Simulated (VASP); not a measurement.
# A VASP study of MnAs (LDA + U): structure first, properties next, part 2 of 2

How well does LDA + U reproduce what experiment finds for MnAs? The cell is relaxed first, and properties follow on it. The start is a computed cell from the Materials Project.

VASP 6.6.1, plane waves and PAW; the level of theory is named at each step.

Still holding for the runs below: The magnetic order is the lowest of the few collinear ones that converged above; longer or canted patterns were not tried.

So far, largest spin moment in the PAW sphere (μB): step 2 (magnetic order: ferromagnetic) 4.17; step 4 (magnetic order: antiferromagnetic, q = (0, 0, 1/2)) 4.14; step 5 (magnetic order: antiferromagnetic, q = (1/2, 1/2, 1/2)) 4.12; step 6 (magnetic order: antiferromagnetic, q = (1/2, 1/2, 0)) 4.12; step 8 (relaxing cell and atoms (LDA + U)) 4.21.

## (11) Bands along the symmetry lines (LDA + U)

The mesh alone shows little of the dispersion and can miss band extrema, so KPOINTS_OPT adds a path through the symmetry points after the self-consistent cycle.

INCAR reads:

```
SYSTEM = MnAs
PREC = Accurate
ENCUT = 400
EDIFF = 1E-06
NELM = 100
ISMEAR = 0
SIGMA = 0.05
LREAL = .FALSE.
ALGO = Normal
GGA = CA
NBANDS = 39
ISPIN = 2
MAGMOM = 4.215 4.215 -0.221 -0.221
LDAU = .TRUE.
LDAUTYPE = 2
LDAUL = 2 -1
LDAUU = 5 0
LDAUJ = 0 0
LDAUPRINT = 1
LASPH = .TRUE.
LMAXMIX = 4
LORBIT = 11
LWAVE = .FALSE.
LCHARG = .FALSE.
KPAR = 8
```

POSCAR reads:

```
MnAs
1.0
    3.7567853889      0.0000000000      0.0000000000
   -1.8783926944      3.2534715833      0.0000000000
    0.0000000000      0.0000000000      5.8820336236
Mn As
2 2
Direct
    0.0000000000      0.0000000000      0.0000000000
    0.0000000000      0.0000000000      0.5000000000
    0.6666666700      0.3333333300      0.7500000000
    0.3333333300      0.6666666700      0.2500000000
```

KPOINTS reads:

```
Automatic mesh
0
Gamma
8 8 5
0 0 0
```

KPOINTS_OPT reads:

```
Line mode
16
Line-mode
Reciprocal
  0.00000000   0.00000000   0.00000000 GAMMA
  0.50000000   0.00000000   0.00000000 M

  0.50000000   0.00000000   0.00000000 M
  0.33333333   0.33333333   0.00000000 K

  0.33333333   0.33333333   0.00000000 K
  0.00000000   0.00000000   0.00000000 GAMMA

  0.00000000   0.00000000   0.00000000 GAMMA
  0.00000000   0.00000000   0.50000000 A

  0.00000000   0.00000000   0.50000000 A
  0.50000000   0.00000000   0.50000000 L

  0.50000000   0.00000000   0.50000000 L
  0.33333333   0.33333333   0.50000000 H

  0.33333333   0.33333333   0.50000000 H
  0.00000000   0.00000000   0.50000000 A

  0.50000000   0.00000000   0.50000000 L
  0.50000000   0.00000000   0.00000000 M

  0.33333333   0.33333333   0.00000000 K
  0.33333333   0.33333333   0.50000000 H
```

Potentials, in the order of the species: Mn_pv and As (LDA family, release 64).

The run is started by

```sh
$ mpirun -np 8 vasp_std
```

Elapsed: 1.7 min, on 8 MPI ranks of Intel Xeon Platinum 8375C at 2.90GHz (Ice Lake), shared host; peak memory 2.3 GiB; 13 min of CPU time.

Spin-orbit coupling is off here; it would split degenerate levels.

This step gave:

| Property | Result |
| --- | --- |
| bands | 39 |
| pressure | -0.003224 GPa |

Spin up. The electronic bands at the labelled points (eV, zero at the Fermi level; # counts the bands kept):

```csv
point,#11,#12,#13,#14,#15,#16,#17,#18
Γ,-3.22,0.51,0.51,1.22,1.84,1.84,3.53,4.09
0.47 of the way,-3.23,-2.45,-0.76,-0.55,1.27,2.03,4.51,5.57
M,-4.03,-3.27,-2.77,-1.98,-0.31,2.06,3.99,4.23
0.53 of the way,-3.86,-3.50,-2.58,-1.58,-0.51,0.15,2.86,5.65
K,-4.42,-2.94,-1.41,-1.41,-1.24,-1.24,2.02,8.06
0.53 of the way,-3.21,-2.73,-1.99,0.58,0.60,1.20,4.79,5.96
Γ,-3.22,0.51,0.51,1.22,1.84,1.84,3.53,4.09
0.47 of the way,-3.15,-0.07,0.75,0.75,1.74,1.74,3.85,4.91
A,-2.17,-2.17,1.33,1.33,1.33,1.33,4.76,4.76
0.47 of the way,-2.14,-2.14,-0.60,-0.60,0.51,0.51,4.57,4.57
L,-4.17,-4.17,-0.27,-0.27,0.20,0.20,3.47,3.47
0.47 of the way,-4.12,-4.12,-1.91,-1.91,1.21,1.21,4.16,4.16
H,-4.04,-4.04,-3.18,-3.18,1.69,1.69,4.94,4.94
0.53 of the way,-2.15,-2.15,-1.18,-1.18,0.40,0.40,5.48,5.48
A,-2.17,-2.17,1.33,1.33,1.33,1.33,4.76,4.76
jump to L,-4.17,-4.17,-0.27,-0.27,0.20,0.20,3.47,3.47
0.47 of the way,-4.10,-4.09,-1.39,-1.34,0.55,1.07,2.85,4.16
M,-4.03,-3.27,-2.77,-1.98,-0.31,2.06,3.99,4.23
jump to K,-4.42,-2.94,-1.41,-1.41,-1.24,-1.24,2.02,8.06
0.47 of the way,-4.33,-3.46,-2.54,-2.54,0.28,0.28,3.10,6.76
H,-4.04,-4.04,-3.18,-3.18,1.69,1.69,4.94,4.94
```

Of the projections kept (Mn, As), the largest for each band there; the rest of the weight can lie on other orbitals:

```csv
point,#11,#12,#13,#14,#15,#16,#17,#18
Γ,Mn 0.91,As 0.85,As 0.85,As 0.93,As 0.64,As 0.64,As 0.58,As 0.56
M,As 0.71,As 0.75,Mn 0.78,As 0.78,Mn 0.68,As 0.66,Mn 0.72,Mn 0.50
K,Mn 1.00,As 0.66,Mn 0.52,Mn 0.52,Mn 0.59,Mn 0.59,Mn 0.87,As 0.62
Γ,Mn 0.91,As 0.85,As 0.85,As 0.93,As 0.64,As 0.64,As 0.58,As 0.56
A,As 0.57,As 0.57,As 0.72,As 0.72,As 0.72,As 0.72,Mn 0.53,Mn 0.53
L,Mn 0.89,Mn 0.89,As 0.60,As 0.60,As 0.57,As 0.57,Mn 0.54,Mn 0.54
```

Spin down. The electronic bands at the labelled points (eV, zero at the Fermi level; # counts the bands kept):

```csv
point,#3,#4,#5,#6,#7,#8,#9,#10
Γ,-1.94,0.50,0.50,0.52,1.09,1.47,1.47,1.57
0.47 of the way,-2.51,-2.01,-0.85,-0.73,0.56,1.86,2.08,2.62
M,-3.16,-2.60,-1.89,-1.86,0.04,2.01,2.24,2.55
0.53 of the way,-3.23,-3.01,-2.50,-2.30,1.21,2.02,2.33,2.48
K,-3.79,-2.71,-2.63,-2.63,1.77,1.92,2.34,2.34
0.53 of the way,-3.23,-2.24,-1.33,-0.98,0.92,1.95,2.41,2.52
Γ,-1.94,0.50,0.50,0.52,1.09,1.47,1.47,1.57
0.47 of the way,-1.77,-0.59,-0.22,-0.22,1.19,1.61,1.61,2.29
A,-1.17,-1.17,-1.17,-1.17,1.95,1.95,2.04,2.04
0.47 of the way,-1.83,-1.83,-1.50,-1.50,1.44,1.44,2.18,2.18
L,-1.87,-1.87,-1.86,-1.86,1.26,1.26,2.70,2.70
0.47 of the way,-2.99,-2.99,-1.58,-1.58,1.56,1.56,2.50,2.50
H,-4.32,-4.32,-1.53,-1.53,1.95,1.95,2.27,2.27
0.53 of the way,-2.03,-2.03,-1.67,-1.67,1.55,1.55,2.05,2.05
A,-1.17,-1.17,-1.17,-1.17,1.95,1.95,2.04,2.04
jump to L,-1.87,-1.87,-1.86,-1.86,1.26,1.26,2.70,2.70
0.47 of the way,-2.61,-1.88,-1.86,-1.85,0.43,1.88,2.39,2.64
M,-3.16,-2.60,-1.89,-1.86,0.04,2.01,2.24,2.55
jump to K,-3.79,-2.71,-2.63,-2.63,1.77,1.92,2.34,2.34
0.47 of the way,-4.21,-3.24,-2.06,-2.06,1.91,2.15,2.15,2.25
H,-4.32,-4.32,-1.53,-1.53,1.95,1.95,2.27,2.27
```

Of the projections kept (Mn, As), the largest for each band there; the rest of the weight can lie on other orbitals:

```csv
point,#3,#4,#5,#6,#7,#8,#9,#10
Γ,Mn 0.50,As 0.89,As 0.89,Mn 0.97,As 0.94,Mn 0.96,Mn 0.96,Mn 0.96
M,As 0.79,As 0.53,As 0.82,Mn 0.52,Mn 0.93,Mn 0.94,Mn 0.98,Mn 0.98
K,As 0.66,As 0.71,As 0.68,As 0.68,Mn 0.96,Mn 0.91,Mn 0.95,Mn 0.95
Γ,Mn 0.50,As 0.89,As 0.89,Mn 0.97,As 0.94,Mn 0.96,Mn 0.96,Mn 0.96
A,As 0.52,As 0.52,As 0.52,As 0.52,Mn 0.85,Mn 0.85,Mn 0.97,Mn 0.97
L,As 0.59,As 0.59,As 0.62,As 0.62,Mn 0.93,Mn 0.93,Mn 0.97,Mn 0.97
```

There is no gap at this level.

## (12) Total and projected DOS (LDA + U)

A density of states needs more k-points than a total energy; ISMEAR = -5 takes tetrahedra, and LORBIT projects the states on the PAW spheres. The mesh is finer than in the run before.

INCAR: that of step 11 with these lines changed.

```diff
@@ -5,3 +5,3 @@
 NELM = 100
-ISMEAR = 0
+ISMEAR = -5
 SIGMA = 0.05
@@ -25 +25,2 @@
 KPAR = 8
+NEDOS = 2001
```

POSCAR is that of step 11.

KPOINTS reads:

```
Automatic mesh
0
Gamma
12 12 7
0 0 0
```

The run is started by

```sh
$ mpirun -np 8 vasp_std
```

The job ended after 62 s (8 MPI ranks; peak memory 2.7 GiB; 8.1 min of CPU time).

With tetrahedra the forces and stress of a metal are not exact derivatives of the energy.

Numbers from this step:

* irreducible k-points: 76
* free energy (TOTEN): -25.34 eV
* Fermi energy: 6.313 eV
* pressure: -0.1009 GPa
* moment of the cell, from the last line of the log: 8.045 μB
* DOS at the Fermi level: 0.9958 states/eV/cell

The density of states has structure finer than the step of the table below, so its rows give means over 1 eV, whole bins alone (the curve runs from -12.0 to 4.90 eV). Peaks (eV: height): total down 2.3: 5.05, 2.5: 5.15, 2.7: 5.96, 3.2: 6.95; total up -5.9: 4.86, -5.5: 6.35, -5.2: 6.02, -4.9: 8.19; Mn d up -5.5: 4.99, -4.9: 7.31; Mn d down 2.3: 3.86, 2.7: 4.81, 3.2: 5.74, 3.4: 2.84; As p up -6.0: 0.454, -5.5: 0.315, 0.1: 0.455, 1.3: 0.538.

States under -12.0 eV and over 4.9 eV are left out. The density of states by energy, zero at the Fermi level; means over each step; 7 of 12 lines; values in states/eV/cell:

```csv
energy (eV),total down,total up,Mn d up,Mn d down,As p up,As p down,Mn p up
-11,1.30,1.57,0.0884,0.0193,0.00351,0.00394,0.0293
-10,0.293,0.0179,0.00142,0.00850,0,2.5e-4,3.4e-4
-9,0,0,0,0,0,0,0
-8,0,0,0,0,0,0,0
-7,0,0.207,0.0866,0,0.0242,0,0.00125
-6,0.0299,3.58,2.41,0.00102,0.260,0.00723,0.0273
-5,1.06,5.79,4.98,0.0386,0.139,0.267,0.0307
-4,0.802,1.14,0.664,0.0453,0.110,0.217,0.0255
-3,1.07,1.15,0.425,0.0821,0.199,0.319,0.0511
-2,2.15,0.833,0.202,0.404,0.191,0.696,0.0475
-1,0.784,0.909,0.178,0.180,0.253,0.256,0.0593
0,0.159,0.994,0.177,0.0536,0.316,0.0359,0.0562
1,0.783,1.15,0.194,0.481,0.440,0.0230,0.0438
2,2.72,0.259,0.0477,1.96,0.108,0.0487,0.00429
3,4.05,0.157,0.00563,3.16,0.0110,0.109,0.00833
4,2.22,0.646,0.0335,1.47,0.0572,0.196,0.0424
```

The finer mesh and the other smearing move the Fermi level by -0.02 eV from the 8×8×5 run, a small shift, which tests the Fermi level alone. Of the states within 0.3 eV of the Fermi level, the largest shares in the PAW spheres are As p 31 %, Mn d 19 % and Mn p 5 %. The rest lies in smaller channels or between the spheres.

## (13) Vibrations at Γ (LDA + U)

Zone-centre modes test whether the atoms sit at a minimum within this cell. IBRION = 6 takes the force constants from differences of forces between displaced cells, so the forces must be tight.

INCAR: that of step 12 with these lines changed.

```diff
@@ -3,6 +3,6 @@
 ENCUT = 400
-EDIFF = 1E-06
+EDIFF = 1E-08
 NELM = 100
-ISMEAR = -5
-SIGMA = 0.05
+ISMEAR = 1
+SIGMA = 0.2
 LREAL = .FALSE.
@@ -10,3 +10,3 @@
 GGA = CA
-NBANDS = 39
+NBANDS = 31
 ISPIN = 2
@@ -25,2 +25,6 @@
 KPAR = 8
-NEDOS = 2001
+IBRION = 6
+NFREE = 2
+POTIM = 0.015
+ISIF = 2
+NSW = 1
```

POSCAR is that of step 12.

KPOINTS is that of step 12.

The run is started by

```sh
$ mpirun -np 8 vasp_std
```

Wall time 11 min (8 MPI ranks); peak memory 8.5 GiB; 85 min of CPU time.

The last energy, forces, stress and levels in OUTCAR belong to the last displaced cell, not to the cell of POSCAR. A U on the itinerant d states of such a compound is hard to justify; it moves the bands at the Fermi level.

Numbers from this step:

```
bands                     : 31
pressure of the cell      : -0.05834 GPa
largest force of the cell : 0 eV/Å
```

Modes at Γ, with each element's share of the kinetic energy:

```csv
mode,frequency (cm⁻¹),symmetry,Mn %,As %
1,-0.1,acoustic,42,58
2,-0.1,acoustic,42,58
3,-0.1,acoustic,42,58
4,137.8,Bg,0,100
5,137.9,E2g,0,100
6,137.9,E2g,0,100
7,150.9,E2u,100,0
8,150.9,E2u,100,0
9,207.4,A2u,58,42
10,220.5,E1u,58,42
11,220.5,E1u,58,42
12,253.0,Bu,100,0
```

Displacements in mode 4 (137.8 cm⁻¹), the largest set to 1:
```
Mn1  0.00  0.00  0.00
Mn2  0.00  0.00  0.00
As3  0.00  0.00 -1.00
As4  0.00  0.00  1.00
```

Displacements in mode 10 (220.5 cm⁻¹), the largest set to 1:
```
Mn1  0.39 -1.00  0.00
Mn2  0.39 -1.00  0.00
As3 -0.29  0.73  0.00
As4 -0.29  0.73  0.00
```

The three acoustic modes lie within 0.1 cm⁻¹ of zero, and all others are real. By the characters of their eigenvectors the optical modes sort into (cm⁻¹) Raman active: E2g 138; infrared active: A2u 207, E1u 221; silent: Bg 138, E2u 151, Bu 253. B labels carry no number here, since it depends on the setting of the axes. With a centre of inversion no mode is active in both.

## (14) Volume scan with LDA + U, volume scale 0.94

An equation of state needs energies on both sides of the minimum, all on one mesh and cutoff.

INCAR: that of step 13 with these lines changed.

```diff
@@ -3,6 +3,6 @@
 ENCUT = 400
-EDIFF = 1E-08
+EDIFF = 1E-06
 NELM = 100
-ISMEAR = 1
-SIGMA = 0.2
+ISMEAR = 0
+SIGMA = 0.05
 LREAL = .FALSE.
@@ -25,6 +25,2 @@
 KPAR = 8
-IBRION = 6
-NFREE = 2
-POTIM = 0.015
 ISIF = 2
-NSW = 1
```

POSCAR reads:

```
MnAs
1.0
    3.6800947804      0.0000000000      0.0000000000
   -1.8400473901      3.1870555681      0.0000000000
    0.0000000000      0.0000000000      5.7619584287
Mn As
2 2
Direct
    0.0000000000      0.0000000000      0.0000000000
    0.0000000000      0.0000000000      0.5000000000
    0.6666666700      0.3333333300      0.7500000000
    0.3333333300      0.6666666700      0.2500000000
```

KPOINTS reads:

```
Automatic mesh
0
Gamma
8 8 5
0 0 0
```

The run is started by

```sh
$ mpirun -np 8 vasp_std
```

The job ended after 13 s (8 MPI ranks; peak memory 1.6 GiB).

The scan keeps the cell's shape and the fractional positions fixed.

Numbers from this step:

```yaml
irreducible_k_points: 30
free_energy_toten: -25.26 eV
energy_at_zero_smearing: -25.25 eV
fermi_energy: 7.075 eV
pressure: 5.708 GPa
moment_of_the_cell_from_the_last_line_of_the_log: 7.960 μB
```

Spin moment in the PAW sphere by atom:

```csv
atom,spin moment in the PAW sphere (μB)
Mn1,4.14
Mn2,4.14
As3,-0.20
As4,-0.20
```

The pressure here is 5.71 GPa.

## (15) Volume scan with LDA + U, volume scale 0.96

INCAR is that of step 14.

POSCAR reads:

```
MnAs
1.0
    3.7060117947      0.0000000000      0.0000000000
   -1.8530058973      3.2095003609      0.0000000000
    0.0000000000      0.0000000000      5.8025369377
Mn As
2 2
Direct
    0.0000000000      0.0000000000      0.0000000000
    0.0000000000      0.0000000000      0.5000000000
    0.6666666700      0.3333333300      0.7500000000
    0.3333333300      0.6666666700      0.2500000000
```

KPOINTS is that of step 14.

The run is started by

```sh
$ mpirun -np 8 vasp_std
```

It took 18 s on 8 MPI ranks; peak memory 1.6 GiB; 2.3 min of CPU time.

Numbers from this step:

```
free energy (TOTEN)                               : -25.30 eV
energy at zero smearing                           : -25.30 eV
Fermi energy                                      : 6.819 eV
pressure                                          : 3.751 GPa
moment of the cell, from the last line of the log : 8.022 μB
```

Spin moment in the PAW sphere by atom:

```csv
atom,spin moment in the PAW sphere (μB)
Mn1,4.17
Mn2,4.17
As3,-0.20
As4,-0.20
```

The pressure falls from 5.71 to 3.75 GPa.

The run ends at a pressure of 3.75 GPa.

## (16) Volume scan with LDA + U, volume scale 0.98

INCAR is that of step 15.

POSCAR reads:

```
MnAs
1.0
    3.7315713044      0.0000000000      0.0000000000
   -1.8657856522      3.2316355456      0.0000000000
    0.0000000000      0.0000000000      5.8425556984
Mn As
2 2
Direct
    0.0000000000      0.0000000000      0.0000000000
    0.0000000000      0.0000000000      0.5000000000
    0.6666666700      0.3333333300      0.7500000000
    0.3333333300      0.6666666700      0.2500000000
```

KPOINTS is that of step 15.

The run is started by

```sh
$ mpirun -np 8 vasp_std
```

Elapsed: 20 s, on 8 MPI ranks; peak memory 1.6 GiB.

The pressure falls from 3.75 to 1.77 GPa.

The run ends at a pressure of 1.77 GPa.

## (17) Volume scan with LDA + U, volume scale 1

INCAR is that of step 16.

POSCAR reads:

```
MnAs
1.0
    3.7567853889      0.0000000000      0.0000000000
   -1.8783926944      3.2534715833      0.0000000000
    0.0000000000      0.0000000000      5.8820336236
Mn As
2 2
Direct
    0.0000000000      0.0000000000      0.0000000000
    0.0000000000      0.0000000000      0.5000000000
    0.6666666700      0.3333333300      0.7500000000
    0.3333333300      0.6666666700      0.2500000000
```

KPOINTS is that of step 16.

The run is started by

```sh
$ mpirun -np 8 vasp_std
```

Run time: 18 s. Hardware: 8 MPI ranks; peak memory 1.7 GiB.

The pressure falls from 1.77 to 0.01 GPa.

The run ends at a pressure of 0.01 GPa.

## (18) Volume scan with LDA + U, volume scale 1.02

INCAR is that of step 17.

POSCAR reads:

```
MnAs
1.0
    3.7816654874      0.0000000000      0.0000000000
   -1.8908327437      3.2750183807      0.0000000000
    0.0000000000      0.0000000000      5.9209886239
Mn As
2 2
Direct
    0.0000000000      0.0000000000      0.0000000000
    0.0000000000      0.0000000000      0.5000000000
    0.6666666700      0.3333333300      0.7500000000
    0.3333333300      0.6666666700      0.2500000000
```

KPOINTS is that of step 17.

The run is started by

```sh
$ mpirun -np 8 vasp_std
```

Elapsed: 22 s, on 8 MPI ranks; peak memory 1.8 GiB.

The pressure falls from 0.01 to -1.64 GPa.

The run ends at a pressure of -1.64 GPa.

## (19) Volume scan with LDA + U, volume scale 1.04

INCAR is that of step 18.

POSCAR reads:

```
MnAs
1.0
    3.8062224449      0.0000000000      0.0000000000
   -1.9031112224      3.2962853297      0.0000000000
    0.0000000000      0.0000000000      5.9594376793
Mn As
2 2
Direct
    0.0000000000      0.0000000000      0.0000000000
    0.0000000000      0.0000000000      0.5000000000
    0.6666666700      0.3333333300      0.7500000000
    0.3333333300      0.6666666700      0.2500000000
```

KPOINTS is that of step 18.

The run is started by

```sh
$ mpirun -np 8 vasp_std
```

Wall time 21 s (8 MPI ranks); peak memory 1.8 GiB; 2.7 min of CPU time.

The pressure falls from -1.64 to -3.12 GPa.

The run ends at a pressure of -3.12 GPa.

## (20) Volume scan with LDA + U, volume scale 1.06

A prediction first. A parabola through the 6 pressures of evenly scaled cells so far, P = 0.02 -85.1 t +119 t² GPa with t = ln(V/V₁) and V₁ the volume at scale 1, gives -4.53 GPa at t = +0.0583.

INCAR is that of step 19.

POSCAR reads:

```
MnAs
1.0
    3.8304665536      0.0000000000      0.0000000000
   -1.9152332768      3.3172813437      0.0000000000
    0.0000000000      0.0000000000      5.9973969045
Mn As
2 2
Direct
    0.0000000000      0.0000000000      0.0000000000
    0.0000000000      0.0000000000      0.5000000000
    0.6666666700      0.3333333300      0.7500000000
    0.3333333300      0.6666666700      0.2500000000
```

KPOINTS is that of step 19.

The run is started by

```sh
$ mpirun -np 8 vasp_std
```

Run time: 18 s. Hardware: 8 MPI ranks; peak memory 1.8 GiB.

The pressure falls from -3.12 to -4.44 GPa. The parabola predicted -4.53 GPa, -0.10 GPa off.

## (21) Side by side

Times are for 8 MPI ranks of Intel Xeon Platinum 8375C at 2.90GHz (Ice Lake), shared host. The runs compared:

```csv
no.,volume scale,energy above the lowest point (meV/atom),pressure (GPa),time,memory (GiB)
1,0.94,22.85,5.708,13 s,1.6
2,0.96,10.8,3.751,18 s,1.6
3,0.98,3.24,1.771,20 s,1.6
4,1,0,0.006711,18 s,1.7
5,1.02,0.56,-1.638,22 s,1.8
6,1.04,4.66,-3.117,21 s,1.8
7,1.06,11.98,-4.437,18 s,1.8
```

## (22) Fit for LDA + U

This step: Birch-Murnaghan fit, LDA, DFT+U (Mn d 5 eV); plane waves and PAW (VASP 6.6.1).

Derived from the runs above.

Numbers from this step:

```yaml
pressure_derivative_of_the_bulk_modulus: 3.425
r_m_s_error_of_the_fit: 1.98e-5 eV/atom
minimum_inside_the_sampled_range: yes
bulk_modulus: 83.81 GPa
equilibrium_volume_of_the_fit: 18.10 Å³/atom
```

Energy above the fitted minimum against volume:

```csv
volume (Å³/atom),energy above the fitted minimum (eV/atom)
16.895,0.0231
17.255,0.0110
17.614,0.00347
17.973,2.3e-4
18.333,7.9e-4
18.692,0.00489
19.052,0.0122
```

The fitted volume lies +0.69 % from the relaxed one. At a finite cutoff and mesh the minimum of the energy and the zero of the stress don't quite coincide, and the relaxation stops at a threshold.

## (23) What came out

```json
{
  "relaxed volume": "17.97 Å³/atom",
  "relaxed conventional cell a, b, c": "3.757, 3.757, 5.882 Å; angles 90.0, 90.0, 120.0°",
  "space group after relaxing, within 0.02 Å": "P6_3/mmc (No. 194)",
  "moment of the cell (12×12×7 mesh)": "8.05 μB",
  "largest site moment (12×12×7 mesh)": "4.21 μB on Mn1",
  "band gap": "none, a metal",
  "DOS at the Fermi level": "0.996 states/eV/cell",
  "highest zone-centre mode": "253 cm⁻¹",
  "bulk modulus from the fit": "83.8 GPa",
  "volume from the fit": "18.1 Å³/atom"
}
```

With LDA + U, MnAs relaxes to 17.97 Å³/atom in space group P6_3/mmc, comes out as a metal, keeps moments of up to 4.21 μB (12×12×7 mesh) and has a bulk modulus of 83.8 GPa. Bands along the symmetry lines (LDA + U), spin up: Of the bands kept, 5 cross the Fermi level on this path. Bands along the symmetry lines (LDA + U), spin down: Of the bands kept, 3 cross the Fermi level on this path. Vibrations at Γ (LDA + U): The highest mode in this list at Γ, 253.0 cm⁻¹, is mostly motion of Mn (100 % of the kinetic energy). Spin-orbit coupling is left out; it would split some degenerate bands. The k-sampling is coarse for a metal, so the Fermi level, moments, pressures and the shape of the cell carry errors. Only a few collinear orders were tried, on the cell as listed. Modes at Γ alone can't show that the crystal is stable at other wave vectors. In such a metal, moments, volume and the states at the Fermi level hinge on the chosen U. No search among competing phases was made, and a listed structure need not be the one stable at ambient conditions. All values are for a static lattice at zero temperature.

Computed beside measured:

```
                                            quantity  measured      LDA, DFT+U
                              lattice constant a (Å)   3.72132  3.757 (+1.0 %)
                              lattice constant c (Å)   5.70548  5.882 (+3.1 %)
moment of Mn (spin moment of the cell, by atom) (μB)       3.4  4.02 (+18.3 %)
```

Measured values from pmc:11337163 (2024) and arxiv:2408.07781 (2024).

Verdict: The lattice constant a is off by +1.0 %. The lattice constant c is off by +3.1 %. The moment of Mn is off by +18.3 %. For lattice constants the calculation has a static lattice, without zero-point motion or thermal expansion (measured at up to 298 K).

[Lines on the potential files, build, host, timing and source positions are cut from VASP's logs without a mark.]

[Logs are printed without paths, hosts, clocks, repeated set-up lines and the standing remarks that a program may print on its own settings, such as how far it seeks lower states.]

[Hosts, paths, dates, database ids (printed as entryN), source tags and the programs' standing remarks are cut or masked in the printed files.]

[A measured line is paired with the nearest computed mode of its activity, which favours agreement.]

[In band tables of VASP the shares of atoms and orbitals are scaled to a sum of 1 inside the atoms' spheres.]
